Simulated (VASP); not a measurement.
# ZrHg (P4/mmm) in VASP: notebook, part 2 of 2

VASP 6.6.1.

## Step 3: Single point, PBEsol (21.09 Å³/atom)

This run uses another cell than the first one, of 21.09 Å³/atom.

The input, INCAR:

```
PREC = Accurate ; ENCUT = 550
EDIFF = 1E-6 ; ISMEAR = 0
SIGMA = 0.1 ; LREAL = F
LASPH = T ; NELM = 120
ALGO = Normal ; ISIF = 2
LWAVE = F ; LCHARG = F
GGA = PS ; NBANDS = 23
GGA_COMPAT = F
```

The input, KPOINTS:

```
Automatic mesh
0
Gamma
  14 14 10
```

The input, POSCAR:

```
ZrHg
1.0
    3.1382854486      0.0000000000      0.0000000000
    0.0000000000      3.1382854486      0.0000000000
    0.0000000000      0.0000000000      4.2819265277
Zr Hg
1 1
Direct
    0.5000000000      0.5000000000      0.5000000000
    0.0000000000      0.0000000000      0.0000000000
```

Potentials or basis: VASP PAW PBE potentials, release 64 (Zr_sv, Hg_sv_GW).

Launch:

```
$ cat potpaw_PBE.64/Zr_sv/POTCAR potpaw_PBE.64/Hg_sv_GW/POTCAR > POTCAR
$ mpirun -np 1 vasp_std > vasp.out
```

OUTCAR:

```text
PREC = Accurate
   ENCUT = 550
   EDIFF = 1E-6
   ISMEAR = 0
   LREAL = F
   LASPH = T
   NELM = 120
   ISIF = 2
   GGA = PS

 ion  position               nearest neighbor table
   1  0.500  0.500  0.500-   2 3.08   2 3.08   2 3.08   2 3.08   2 3.08   2 3.08   2 3.08   2 3.08

   2  0.000  0.000  0.000-   1 3.08   1 3.08   1 3.08   1 3.08   1 3.08   1 3.08   1 3.08   1 3.08

  LATTYP: Found a simple tetragonal cell.
 ALAT       =     3.1382854486
 C/A-ratio  =     1.3644158882

  Lattice vectors:

 A1 = (   3.1382854486,   0.0000000000,   0.0000000000)
 A2 = (   0.0000000000,   3.1382854486,   0.0000000000)
 A3 = (   0.0000000000,   0.0000000000,   4.2819265277)

Analysis of symmetry for initial positions (statically):
=====================================================================
 Subroutine PRICEL returns:
 Original cell was already a primitive cell.

 Routine SETGRP: Setting up the symmetry group for a
 simple tetragonal supercell.

 Subroutine GETGRP returns: Found 16 space group operations
 (whereof 16 operations were pure point group operations)
 out of a pool of 16 trial point group operations.

The static configuration has the point symmetry D_4h.

Analysis of symmetry for dynamics (positions and initial velocities):
=====================================================================
 Subroutine PRICEL returns:
 Original cell was already a primitive cell.

 Routine SETGRP: Setting up the symmetry group for a
 simple tetragonal supercell.

 Subroutine GETGRP returns: Found 16 space group operations
 (whereof 16 operations were pure point group operations)
 out of a pool of 16 trial point group operations.

The dynamic configuration has the point symmetry D_4h.

 Subroutine INISYM returns: Found 16 space group operations
 (whereof 16 operations are pure point group operations),
 and found     1 'primitive' translations

----------------------------------------------------------------------------------------

                                     Primitive cell

  volume of cell :      42.1720

  direct lattice vectors                    reciprocal lattice vectors
     3.138285449  0.000000000  0.000000000     0.318645329  0.000000000  0.000000000
     0.000000000  3.138285449  0.000000000     0.000000000  0.318645329  0.000000000
     0.000000000  0.000000000  4.281926528     0.000000000  0.000000000  0.233539738

  length of vectors
     3.138285449  3.138285449  4.281926528     0.318645329  0.318645329  0.233539738

  position of ions in fractional coordinates (direct lattice)
     0.500000000  0.500000000  0.500000000
     0.000000000  0.000000000  0.000000000

  ion indices of the primitive-cell ions
   primitive index   ion index
                 1           1
                 2           2

----------------------------------------------------------------------------------------

 KPOINTS: Automatic mesh

Automatic generation of k-mesh.
 Grid dimensions read from file:
 generate k-points for:   14   14   10

 Generating k-lattice:

  Cartesian coordinates                     Fractional coordinates (reciprocal lattice)
     0.022760381  0.000000000  0.000000000     0.071428571  0.000000000  0.000000000
     0.000000000  0.022760381  0.000000000     0.000000000  0.071428571  0.000000000
     0.000000000  0.000000000  0.023353974     0.000000000  0.000000000  0.100000000

  Length of vectors
     0.022760381  0.022760381  0.023353974

  Shift w.r.t. Gamma in fractional coordinates (k-lattice)
     0.000000000  0.000000000  0.000000000

 Subroutine IBZKPT returns following result:
 ===========================================

 Found    216 irreducible k-points:

 Following reciprocal coordinates:
            Coordinates               Weight
  0.000000  0.000000  0.000000      1.000000
  0.071429  0.000000  0.000000      4.000000
  0.142857  0.000000  0.000000      4.000000
  0.214286  0.000000  0.000000      4.000000
  0.285714  0.000000  0.000000      4.000000
  0.357143  0.000000  0.000000      4.000000
[... 16 lines left out ...]
  0.285714  0.214286  0.000000      8.000000
  0.357143  0.214286  0.000000      8.000000
 [... further k-points ...]
   k-points           NKPTS =    216   k-points in BZ     NKDIM =    216   number of bands    NBANDS=     23
   number of dos      NEDOS =    301   number of ions     NIONS =      2
   total plane-waves  NPLWV =  20736
   dimension x,y,z NGX =    24 NGY =   24 NGZ =   36
   dimension x,y,z NGXF=    48 NGYF=   48 NGZF=   72
   ions per type =               1   1
   NGX,Y,Z   is equivalent  to a cutoff of  12.71, 12.71, 13.98 a.u.
   NGXF,Y,Z  is equivalent  to a cutoff of  25.43, 25.43, 27.95 a.u.
 SYSTEM =  unknown system
   PREC   = accura    normal or accurate (medium, high low for compatibility)
   ISTART =      0    job   : 0-new  1-cont  2-samecut
   ICHARG =      2    charge: 1-file 2-atom 10-const
   ISPIN  =      1    spin polarized calculation?
   LNONCOLLINEAR =      F non collinear calculations
   LSORBIT =      F    spin-orbit coupling
   LASPH  =      T    aspherical Exc in radial PAW
   ENCUT  =  550.0 eV  40.42 Ry    6.36 a.u.   6.00  6.00  8.19*2*pi/ulx,y,z
   NELM   =    120;   NELMIN=  2; NELMDL= -5     # of ELM steps
   EDIFF  = 0.1E-05   stopping-criterion for ELM
   LREAL  =      F    real-space projection
   EDIFFG = 0.1E-04   stopping-criterion for IOM
   NSW    =      0    number of steps for IOM
   IBRION =     -1    ionic relax: 0-MD 1-quasi-New 2-CG
   NFREE  =      0    steps in history (QN), initial steepest desc. (CG)
   ISIF   =      2    stress and relaxation
   ISYM   =      2    0-nonsym 1-usesym 2-fastsym
   POTIM  = 0.5000    time-step for ionic-motion
   TEBEG  =    0.0;   TEEND  =   0.0 temperature during run
   PSTRESS=    0.0 pullay stress
   NELECT =      32.0000    total number of electrons
   NUPDOWN=      -1.0000    fix difference up-down
   EMIN   =  10.00;   EMAX   =-10.00  energy-range for DOS
   EFERMI =   0.00;   METHOD = LEGACY
   ISMEAR =     0;   SIGMA  =   0.10  broadening in eV -4-tet -1-fermi 0-gaus
   EFERMI_NEDOS =   21; number of points for ismear=-14 and -15
   IALGO  =     38    algorithm
   IMIX   =      4    mixing-type and parameters
     AMIX     =   0.40;   BMIX     =  1.00
     AMIX_MAG =   1.60;   BMIX_MAG =  1.00
  volume/ion in A,a.u.               =      21.09       142.30
  Fermi-wavevector in a.u.,A,eV,Ry     =   1.493196  2.821731 30.336013  2.229634
  Thomas-Fermi vector in A             =   2.605627
   LORBIT       =      0    0 simple, 1 ext, 2 COOP (PROOUT), +10 PAW based schemes
   GGA     = PS    functional components
   LHFCALC =     F    Hartree Fock is set to
   AEXX    =    0.0000 exact exchange contribution
   IVDW    =     0    specifies the selected vdW correction
   LEPSILON=     F    determine dielectric tensor
   LRPA    =     F    only Hartree local field effects (RPA)
 non-spin polarized calculation
 Gauss-broadening in eV      SIGMA  =   0.10
  energy-cutoff  :      550.00
  volume of cell :       42.17
 maximum number of plane-waves:      1258
   NGX = 13   NGY = 13   NGZ = 17

 number of electron      32.0000004 magnetization

 Free energy of the ion-electron system (eV)
  ---------------------------------------------------
  ext. energy  EPLUGINS =         0.00000000
  ---------------------------------------------------
  free energy    TOTEN  =       -10.27198844 eV

  energy without entropy =      -10.26015086  energy(sigma->0) =      -10.26606965

 E-fermi :   8.6794     XC(G=0): -11.9804

 val. band max:        8.6789659190   @ k =   0.2857   0.0000   0.2000
 cond. band min:       8.6845900150   @ k =   0.2857   0.1429   0.0000
 fundamental gap:      0.0056240960
 Fermi energy:         8.6793788265

 k-point     1 :       0.0000    0.0000    0.0000
  band No.  band energies     occupation
      1    -106.8490      2.00000
      2     -55.1080      2.00000
      3     -55.0890      2.00000
      4     -55.0890      2.00000
      5     -40.2089      2.00000
      6     -18.3889      2.00000
[... 15 lines left out ...]
     22      16.5488      0.00000
     23      16.7328      0.00000
[... 575 lines left out ...]
      1    -106.8483      2.00000
      2     -55.1099      2.00000
      3     -55.1056      2.00000
      4     -55.0978      2.00000
      5     -40.1368      2.00000
      6     -18.3787      2.00000
[... 15 lines left out ...]
     22      16.7609      0.00000
     23      18.5935      0.00000

 [... further k-points ...]

------------------------ aborting loop because EDIFF is reached ----------------------------------------

  FORCE on cell =-STRESS in cart. coord.  units (eV):
  Direction    XX          YY          ZZ          XY          YZ          ZX
  --------------------------------------------------------------------------------------
  -------------------------------------------------------------------------------------
  Total       -0.8531108     -0.8531108     -0.8754527      0.0000000     -0.0000000      0.0000000
  in kB      -32.4109616    -32.4109616    -33.2597659      0.0000000     -0.0000000      0.0000000
  external PRESSURE =     -32.6938964 kB  Pullay stress =       0.0000000 kB

 VOLUME and BASIS-vectors are now :
 -----------------------------------------------------------------------------
  energy-cutoff  :      550.00
  volume of cell :       42.17
      direct lattice vectors                 reciprocal lattice vectors
     3.138285449  0.000000000  0.000000000     0.318645329  0.000000000  0.000000000
     0.000000000  3.138285449  0.000000000     0.000000000  0.318645329  0.000000000
     0.000000000  0.000000000  4.281926528     0.000000000  0.000000000  0.233539738

 POSITION                                       TOTAL-FORCE (eV/Angst)
 -----------------------------------------------------------------------------------
      1.56914      1.56914      2.14096         0.000000      0.000000      0.000000
      0.00000      0.00000      0.00000         0.000000      0.000000      0.000000
 -----------------------------------------------------------------------------------
    total drift:                                0.000000      0.000000      0.000000

  FREE ENERGIE OF THE ION-ELECTRON SYSTEM (eV)
  ---------------------------------------------------
  free  energy   TOTEN  =       -10.2719884384 eV

  energy  without entropy=      -10.2601508563  energy(sigma->0) =      -10.26606965
```

Wall time 94 s (1 thread of AMD EPYC 9R45 (Zen 5), shared host); peak memory 0.35 GiB.

What came out:

* Free energy: -10.2720 eV
* Pressure: -3.3 GPa
* Band gap on the k mesh: zero (bands 16 and 17 overlap by 1.38 eV)

Caveat: the cell stands under tension; the PAW data sets were made with another functional, which shifts forces and pressure a little; spin-orbit coupling is left out, which moves the levels of the heavy elements.

## Step 4: Single point, PBEsol (21.70 Å³/atom)

This run uses another cell than the first one, of 21.70 Å³/atom.

The input, INCAR:

```
SYSTEM = ZrHg
ALGO     = Normal         ! electronic algorithm
EDIFF    = 1E-6           ! SCF threshold, eV
ENCUT    = 550            ! plane-wave cutoff, eV
GGA      = PS             ! functional
GGA_COMPAT= .False.      
ISIF     = 2              ! what is computed and relaxed
ISMEAR   = 0              ! smearing method
LASPH    = .True.         ! aspherical terms in the spheres
LCHARG   = .False.        ! write CHGCAR
LREAL    = .False.        ! projectors in reciprocal space
LWAVE    = .False.        ! write WAVECAR
NBANDS   = 23             ! bands
NELM     = 120            ! most SCF steps
PREC     = Accurate       ! precision mode
SIGMA    = 0.1            ! smearing width, eV
```

The input, KPOINTS:

```
k-points
0
Gamma
  14 14 10
  0 0 0
```

The input, POSCAR:

```
ZrHg
1.0
    3.1735829635      0.0000000000      0.0000000000
    0.0000000000      3.1735829635      0.0000000000
    0.0000000000      0.0000000000      4.3091640273
Zr Hg
1 1
Direct
    0.5000000000      0.5000000000      0.5000000000
    0.0000000000      0.0000000000      0.0000000000
```

Launch:

```
$ cat potpaw_PBE.64/Zr_sv/POTCAR potpaw_PBE.64/Hg_sv_GW/POTCAR > POTCAR
$ mpirun -np 1 vasp_std > vasp.out
```

It took 2.1 min on 1 thread of Intel Xeon Platinum 8375C at 2.90GHz (Ice Lake), shared host; peak memory 0.39 GiB.

It converged, with:

```yaml
Free_energy: -10.2383 eV
Pressure: -6.0 GPa
Band_gap_on_the_k_mesh: zero (bands 16 and 17 overlap by 1.32 eV)
```

Stress tensor (GPa, compression positive):
```
-5.93  0.00  0.00
 0.00 -5.93  0.00
 0.00  0.00 -6.04
```

Levels at points of the mesh, in eV from the Fermi level:
```
           k point  band 12  band 13  band 14  band 15  band 16  band 17  band 18  band 19  band 20  band 21
(0.00, 0.00, 0.00)    -6.93    -6.93    -6.53    -0.80    -0.63     1.32     3.17     3.17     4.17     7.69
(0.50, 0.00, 0.00)    -7.01    -6.78    -3.65    -3.55    -1.37    -0.55     1.71     2.97     5.87     6.85
(0.50, 0.50, 0.00)    -7.32    -5.97    -2.84     0.55     0.55     1.51     1.51     1.79     4.12     5.58
(0.00, 0.00, 0.50)    -6.85    -6.51    -6.21    -4.37    -1.09     1.10     1.91     1.91     4.07    11.44
(0.50, 0.00, 0.50)    -6.90    -6.86    -4.16    -1.28    -0.50    -0.14     2.39     2.86     3.23     4.73
(0.50, 0.50, 0.50)    -6.69    -5.97    -2.57    -1.95    -1.95    -0.10     2.60     5.59     6.43     6.43
```

Caveat: the cell stands under tension; the PAW data sets were made with another functional, which shifts forces and pressure a little; spin-orbit coupling is left out, which moves the levels of the heavy elements.

## Step 5: The runs side by side

| cell | gap on the mesh (eV) | pressure (GPa) |
| --- | --- | --- |
| a = 3.196, b = 3.196, c = 4.086 Å, 2 atoms | none | -1.6 |
| a = 3.138, b = 3.138, c = 4.282 Å, 2 atoms | none | -3.3 |
| a = 3.174, b = 3.174, c = 4.309 Å, 2 atoms | none | -6.0 |

Alike in all rows: task single point; level PBEsol; potentials or basis VASP PAW PBE potentials, release 64 (Zr_sv, Hg_sv_GW); no spin polarisation; k mesh 14 × 14 × 10; cutoff (eV) 550; smearing gaussian 0.1 eV.

Caveats: the PAW data sets were made with another functional, which shifts forces and pressure a little; spin-orbit coupling is left out, which moves the levels of the heavy elements; the cell stands under tension (at least some runs).

Total energies depend on the potentials used, so only differences within one code and one set of settings carry meaning.
